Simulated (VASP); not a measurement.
# YSe (Fm-3m) in VASP: settings compared

One crystal, YSe, is run at these levels: LDA, optB86b-vdW, r2SCAN+D3(BJ)+U; tasks: single point, atomic charges, relaxation of cell and atoms.

Program: VASP 6.6.1. These are calculated values, not measurements. Logs are shortened: lines on timing, memory, paths and dates and some standing lists are left out, and cuts for length are marked.

### Step 1. Starting point

The structure is cubic, space group Fm-3m (No. 225). The conventional cell has a = 5.703 Å, b = 5.703 Å, c = 5.703 Å, α = 90.00°, β = 90.00°, γ = 90.00°. Y (site symmetry m-3m) is surrounded by 6 Se at 2.85 Å. Se (site symmetry m-3m) is surrounded by 6 Y at 2.85 Å.

### Step 2. Single point, LDA

INCAR

```
  ALGO = Normal
  EDIFF = 1E-6
  ENCUT = 550
  GGA = CA
  ISIF = 2
  ISMEAR = 0
  LASPH = T
  LCHARG = F
  LREAL = F
  LWAVE = F
  NELM = 60
  PREC = Accurate
  SIGMA = 0.05
```

KPOINTS

```
k-points
0
Gamma
  8 8 8
```

POSCAR

```
YSe
1.0
    0.0000000000      2.8515000000      2.8515000000
    2.8515000000      0.0000000000      2.8515000000
    2.8515000000      2.8515000000      0.0000000000
Y Se
1 1
Direct
    0.5000000000      0.5000000000      0.5000000000
    0.0000000000      0.0000000000      0.0000000000
```

Potentials or basis: VASP PAW LDA potentials, release 64 (Y_sv_GW, Se_GW).

Launch:

```
$ cat potpaw_LDA.64/Y_sv_GW/POTCAR potpaw_LDA.64/Se_GW/POTCAR > POTCAR
$ mpirun -np 1 vasp_std > vasp.out
```

OUTCAR:

```text
EDIFF = 1E-6
   ENCUT = 550
   GGA = CA
   ISIF = 2
   ISMEAR = 0
   LASPH = T
   LREAL = F
   NELM = 60
   PREC = Accurate

 ion  position               nearest neighbor table
   1  0.500  0.500  0.500-
   2  0.000  0.000  0.000-

  LATTYP: Found a face centered cubic cell.
 ALAT       =     5.7030000000

  Lattice vectors:

 A1 = (   0.0000000000,   2.8515000000,   2.8515000000)
 A2 = (   2.8515000000,   0.0000000000,   2.8515000000)
 A3 = (   2.8515000000,   2.8515000000,   0.0000000000)

Analysis of symmetry for initial positions (statically):
=====================================================================
 Subroutine PRICEL returns:
 Original cell was already a primitive cell.

 Routine SETGRP: Setting up the symmetry group for a
 face centered cubic supercell.

 Subroutine GETGRP returns: Found 48 space group operations
 (whereof 48 operations were pure point group operations)
 out of a pool of 48 trial point group operations.

The static configuration has the point symmetry O_h .

Analysis of symmetry for dynamics (positions and initial velocities):
=====================================================================
 Subroutine PRICEL returns:
 Original cell was already a primitive cell.

 Routine SETGRP: Setting up the symmetry group for a
 face centered cubic supercell.

 Subroutine GETGRP returns: Found 48 space group operations
 (whereof 48 operations were pure point group operations)
 out of a pool of 48 trial point group operations.

The dynamic configuration has the point symmetry O_h .

 Subroutine INISYM returns: Found 48 space group operations
 (whereof 48 operations are pure point group operations),
 and found     1 'primitive' translations

----------------------------------------------------------------------------------------

                                     Primitive cell

  volume of cell :      46.3714

  direct lattice vectors                    reciprocal lattice vectors
     0.000000000  2.851500000  2.851500000    -0.175346309  0.175346309  0.175346309
     2.851500000  0.000000000  2.851500000     0.175346309 -0.175346309  0.175346309
     2.851500000  2.851500000  0.000000000     0.175346309  0.175346309 -0.175346309

  length of vectors
     4.032629973  4.032629973  4.032629973     0.303708716  0.303708716  0.303708716

  position of ions in fractional coordinates (direct lattice)
     0.500000000  0.500000000  0.500000000
     0.000000000  0.000000000  0.000000000

  ion indices of the primitive-cell ions
   primitive index   ion index
                 1           1
                 2           2

----------------------------------------------------------------------------------------

 KPOINTS: k-points

Automatic generation of k-mesh.
 Grid dimensions read from file:
 generate k-points for:    8    8    8

 Generating k-lattice:

  Cartesian coordinates                     Fractional coordinates (reciprocal lattice)
    -0.021918289  0.021918289  0.021918289     0.125000000  0.000000000  0.000000000
     0.021918289 -0.021918289  0.021918289     0.000000000  0.125000000  0.000000000
     0.021918289  0.021918289 -0.021918289     0.000000000  0.000000000  0.125000000

  Length of vectors
     0.037963590  0.037963590  0.037963590

  Shift w.r.t. Gamma in fractional coordinates (k-lattice)
     0.000000000  0.000000000  0.000000000

 Subroutine IBZKPT returns following result:
 ===========================================

 Found     29 irreducible k-points:

 Following reciprocal coordinates:
            Coordinates               Weight
  0.000000  0.000000  0.000000      1.000000
  0.125000  0.000000  0.000000      8.000000
  0.250000  0.000000  0.000000      8.000000
  0.375000  0.000000  0.000000      8.000000
  0.500000  0.000000  0.000000      4.000000
  0.125000  0.125000  0.000000      6.000000
[... 21 lines left out ...]
 -0.375000  0.500000  0.125000     12.000000
 -0.250000  0.500000  0.250000      6.000000
   k-points           NKPTS =     29   k-points in BZ     NKDIM =     29   number of bands    NBANDS=     12
   number of dos      NEDOS =    301   number of ions     NIONS =      2
   total plane-waves  NPLWV =  32768
   dimension x,y,z NGX =    32 NGY =   32 NGZ =   32
   dimension x,y,z NGXF=    64 NGYF=   64 NGZF=   64
   ions per type =               1   1
   NGX,Y,Z   is equivalent  to a cutoff of  13.19, 13.19, 13.19 a.u.
   NGXF,Y,Z  is equivalent  to a cutoff of  26.38, 26.38, 26.38 a.u.
 SYSTEM =  unknown system
   PREC   = accura    normal or accurate (medium, high low for compatibility)
   ISTART =      0    job   : 0-new  1-cont  2-samecut
   ICHARG =      2    charge: 1-file 2-atom 10-const
   ISPIN  =      1    spin polarized calculation?
   LNONCOLLINEAR =      F non collinear calculations
   LSORBIT =      F    spin-orbit coupling
   LASPH  =      T    aspherical Exc in radial PAW
   ENCUT  =  550.0 eV  40.42 Ry    6.36 a.u.   7.71  7.71  7.71*2*pi/ulx,y,z
   NELM   =     60;   NELMIN=  2; NELMDL= -5     # of ELM steps
   EDIFF  = 0.1E-05   stopping-criterion for ELM
   LREAL  =      F    real-space projection
   EDIFFG = 0.1E-04   stopping-criterion for IOM
   NSW    =      0    number of steps for IOM
   IBRION =     -1    ionic relax: 0-MD 1-quasi-New 2-CG
   NFREE  =      0    steps in history (QN), initial steepest desc. (CG)
   ISIF   =      2    stress and relaxation
   ISYM   =      2    0-nonsym 1-usesym 2-fastsym
   POTIM  = 0.5000    time-step for ionic-motion
   TEBEG  =    0.0;   TEEND  =   0.0 temperature during run
   PSTRESS=    0.0 pullay stress
   NELECT =      17.0000    total number of electrons
   NUPDOWN=      -1.0000    fix difference up-down
   EMIN   =  10.00;   EMAX   =-10.00  energy-range for DOS
   EFERMI =   0.00;   METHOD = LEGACY
   ISMEAR =     0;   SIGMA  =   0.05  broadening in eV -4-tet -1-fermi 0-gaus
   EFERMI_NEDOS =   21; number of points for ismear=-14 and -15
   IALGO  =     38    algorithm
   IMIX   =      4    mixing-type and parameters
     AMIX     =   0.40;   BMIX     =  1.00
     AMIX_MAG =   1.60;   BMIX_MAG =  1.00
  volume/ion in A,a.u.               =      23.19       156.46
  Fermi-wavevector in a.u.,A,eV,Ry     =   1.171677  2.214148 18.678433  1.372826
  Thomas-Fermi vector in A             =   2.308117
   LORBIT       =      0    0 simple, 1 ext, 2 COOP (PROOUT), +10 PAW based schemes
   GGA     = CA    functional components
   LHFCALC =     F    Hartree Fock is set to
   AEXX    =    0.0000 exact exchange contribution
   IVDW    =     0    specifies the selected vdW correction
   LEPSILON=     F    determine dielectric tensor
   LRPA    =     F    only Hartree local field effects (RPA)
 non-spin polarized calculation
 Gauss-broadening in eV      SIGMA  =   0.05
  energy-cutoff  :      550.00
  volume of cell :       46.37
 maximum number of plane-waves:      1380
   NGX = 15   NGY = 15   NGZ = 15

 number of electron      17.0000002 magnetization

 Free energy of the ion-electron system (eV)
  ---------------------------------------------------
  ext. energy  EPLUGINS =         0.00000000
  ---------------------------------------------------
  free energy    TOTEN  =       -17.09034962 eV

  energy without entropy =      -17.08769528  energy(sigma->0) =      -17.08902245

 E-fermi :   8.1033     XC(G=0): -10.5291

 val. band max:        8.1006557110   @ k =   0.3750   0.1250   0.0000
 cond. band min:       8.1783994970   @ k =   0.1250   0.0000   0.0000
 fundamental gap:      0.0777437861
 Fermi energy:         8.1032664030

 k-point     1 :       0.0000    0.0000    0.0000
  band No.  band energies     occupation
      1     -35.1875      2.00000
      2     -15.2912      2.00000
      3     -15.2912      2.00000
      4     -15.2912      2.00000
      5      -7.0413      2.00000
      6       5.1805      2.00000
      7       5.1805      2.00000
      8       5.1805      2.00000
      9       7.8954      2.00000
     10       7.8954      2.00000
     11       7.8954      2.00000
     12       8.6936      0.00000

 k-point     2 :       0.1250    0.0000    0.0000
  band No.  band energies     occupation
      1     -35.1849      2.00000
      2     -15.3399      2.00000
      3     -15.2941      2.00000
      4     -15.2941      2.00000
      5      -6.8932      2.00000
      6       4.2357      2.00000
      7       4.7211      2.00000
      8       4.7211      2.00000
      9       8.0533      1.84233
     10       8.1784      0.03358
     11       8.1784      0.03358
     12       9.4112      0.00000

 k-point     3 :       0.2500    0.0000    0.0000
  band No.  band energies     occupation
      1     -35.1783      2.00000
      2     -15.4537      2.00000
      3     -15.3009      2.00000
      4     -15.3009      2.00000
      5      -6.5190      2.00000
      6       2.7735      2.00000
      7       3.9752      2.00000
      8       3.9752      2.00000
      9       8.3424      0.00000
     10       8.8759      0.00000
     11       8.8759      0.00000
     12      11.0044      0.00000

 k-point     4 :       0.3750    0.0000    0.0000
  band No.  band energies     occupation
      1     -35.1719      2.00000
      2     -15.5626      2.00000
      3     -15.3077      2.00000
      4     -15.3077      2.00000
      5      -6.1117      2.00000
      6       1.6705      2.00000
      7       3.4431      2.00000
      8       3.4431      2.00000
      9       9.0207      0.00000
     10       9.8344      0.00000
     11       9.8344      0.00000
     12      11.6070      0.00000

 k-point     5 :       0.5000    0.0000    0.0000
  band No.  band energies     occupation
      1     -35.1694      2.00000
      2     -15.6063      2.00000
      3     -15.3105      2.00000
      4     -15.3105      2.00000
      5      -5.9293      2.00000
      6       1.2564      2.00000
      7       3.2565      2.00000
      8       3.2565      2.00000
      9       9.9162      0.00000
     10      10.4361      0.00000
     11      10.4361      0.00000
     12      10.5319      0.00000
[... 303 lines left out ...]
      1     -35.1640      2.00000
      2     -15.4912      2.00000
      3     -15.4228      2.00000
      4     -15.3674      2.00000
      5      -6.2087      2.00000
      6       2.5507      2.00000
      7       3.1230      2.00000
      8       3.5260      2.00000
      9       8.0560      1.81899
     10       9.9621      0.00000
     11      10.7982      0.00000
     12      11.2462      0.00000

 k-point    27 :      -0.2500    0.3750    0.1250
  band No.  band energies     occupation
      1     -35.1648      2.00000
      2     -15.4948      2.00000
      3     -15.4301      2.00000
      4     -15.3489      2.00000
      5      -6.1520      2.00000
      6       2.2691      2.00000
      7       3.1862      2.00000
      8       3.3855      2.00000
      9       9.1000      0.00000
     10       9.2295      0.00000
     11      10.5486      0.00000
     12      10.9650      0.00000

 k-point    28 :      -0.3750    0.5000    0.1250
  band No.  band energies     occupation
      1     -35.1630      2.00000
      2     -15.4936      2.00000
      3     -15.3992      2.00000
      4     -15.3902      2.00000
      5      -6.3287      2.00000
      6       2.8070      2.00000
      7       3.5684      2.00000
      8       3.7201      2.00000
      9       7.0347      2.00000
     10      10.2111      0.00000
     11      10.7269      0.00000
     12      11.3006      0.00000

 k-point    29 :      -0.2500    0.5000    0.2500
  band No.  band energies     occupation
      1     -35.1629      2.00000
      2     -15.4464      2.00000
      3     -15.4464      2.00000
      4     -15.4008      2.00000
      5      -6.2166      2.00000
      6       2.9758      2.00000
      7       3.1088      2.00000
      8       3.1088      2.00000
      9       8.9705      0.00000
     10       8.9705      0.00000
     11      10.4552      0.00000
     12      11.0813      0.00000

------------------------ aborting loop because EDIFF is reached ----------------------------------------

  FORCE on cell =-STRESS in cart. coord.  units (eV):
  Direction    XX          YY          ZZ          XY          YZ          ZX
  --------------------------------------------------------------------------------------
  -------------------------------------------------------------------------------------
  Total       -0.7985912     -0.7985912     -0.7985912      0.0000000     -0.0000000      0.0000000
  in kB      -27.5921132    -27.5921132    -27.5921132      0.0000000     -0.0000000      0.0000000
  external PRESSURE =     -27.5921132 kB  Pullay stress =       0.0000000 kB

 VOLUME and BASIS-vectors are now :
 -----------------------------------------------------------------------------
  energy-cutoff  :      550.00
  volume of cell :       46.37
      direct lattice vectors                 reciprocal lattice vectors
     0.000000000  2.851500000  2.851500000    -0.175346309  0.175346309  0.175346309
     2.851500000  0.000000000  2.851500000     0.175346309 -0.175346309  0.175346309
     2.851500000  2.851500000  0.000000000     0.175346309  0.175346309 -0.175346309

 POSITION                                       TOTAL-FORCE (eV/Angst)
 -----------------------------------------------------------------------------------
      2.85150      2.85150      2.85150         0.000000     -0.000000      0.000000
      0.00000      0.00000      0.00000        -0.000000      0.000000     -0.000000
 -----------------------------------------------------------------------------------
    total drift:                                0.000000     -0.000000      0.000000

  FREE ENERGIE OF THE ION-ELECTRON SYSTEM (eV)
  ---------------------------------------------------
  free  energy   TOTEN  =       -17.0903496230 eV

  energy  without entropy=      -17.0876952827  energy(sigma->0) =      -17.08902245
```

Wall time 15 s (1 thread of Intel Xeon Platinum 8488C (Sapphire Rapids), shared host); peak memory 0.17 GiB.

Results:

| Item | Value |
| --- | --- |
| Free energy | -17.0903 eV |
| Pressure | -2.8 GPa |
| Band gap on the k mesh | none (metal or under the smearing width) |

### Step 3. Single point, LDA

run.py

```python
from ase.calculators.vasp import Vasp
from ase.dft.bandgap import bandgap
from ase.io import read

atoms = read('YSe.xyz')
calc = Vasp(
    directory='calc',
    xc='lda',
    pp='LDA',
    setups='gw',
    prec='Accurate',
    encut=550,
    ediff=1e-06,
    ismear=0,
    sigma=0.05,
    lreal=False,
    lasph=True,
    nelm=80,
    algo='Normal',
    isif=2,
    lwave=False,
    lcharg=False,
    kpts=[8, 8, 8],
    gamma=True,
)
atoms.calc = calc

print('energy (eV):', atoms.get_potential_energy())
print('free energy (eV):', atoms.get_potential_energy(force_consistent=True))
print('forces (eV/A):')
print(atoms.get_forces())
print('stress (eV/A^3, Voigt):', atoms.get_stress())
print('Fermi level (eV):', calc.get_fermi_level())
gap, top, bottom = bandgap(calc)
print('band gap (eV):', gap, 'from (spin, k, band)', top, 'to', bottom)
```

YSe.xyz

```xyz
2
Lattice="0.0000000000 2.8515000000 2.8515000000 2.8515000000 0.0000000000 2.8515000000 2.8515000000 2.8515000000 0.0000000000" Properties=species:S:1:pos:R:3 pbc="T T T"
Y      2.8515000000      2.8515000000      2.8515000000
Se     0.0000000000      0.0000000000      0.0000000000
```

Potentials or basis: VASP PAW LDA potentials, release 64 (Y_sv_GW, Se_GW).

Launch:

```
$ python run.py
```

Run time: 19 s. Hardware: 1 thread of Intel Xeon Platinum 8488C (Sapphire Rapids), shared host; peak memory 0.17 GiB.

The run converged. Its results:

* Free energy: -17.0903 eV
* Pressure: -2.8 GPa
* Band gap on the k mesh: none (metal or under the smearing width)

Levels at points of the mesh, in eV from the Fermi level:
| k point | band 7 | band 8 | band 9 | band 10 | band 11 | band 12 |
| --- | --- | --- | --- | --- | --- | --- |
| (0.00, 0.00, 0.00) | -2.92 | -2.92 | -0.21 | -0.21 | -0.21 | 0.59 |
| (0.50, 0.00, 0.00) | -4.85 | -4.85 | 1.81 | 2.33 | 2.33 | 2.43 |
| (0.50, 0.50, 0.00) | -3.79 | -3.79 | -2.16 | 1.71 | 2.55 | 3.28 |

(Part 1 of 3 ends here.)
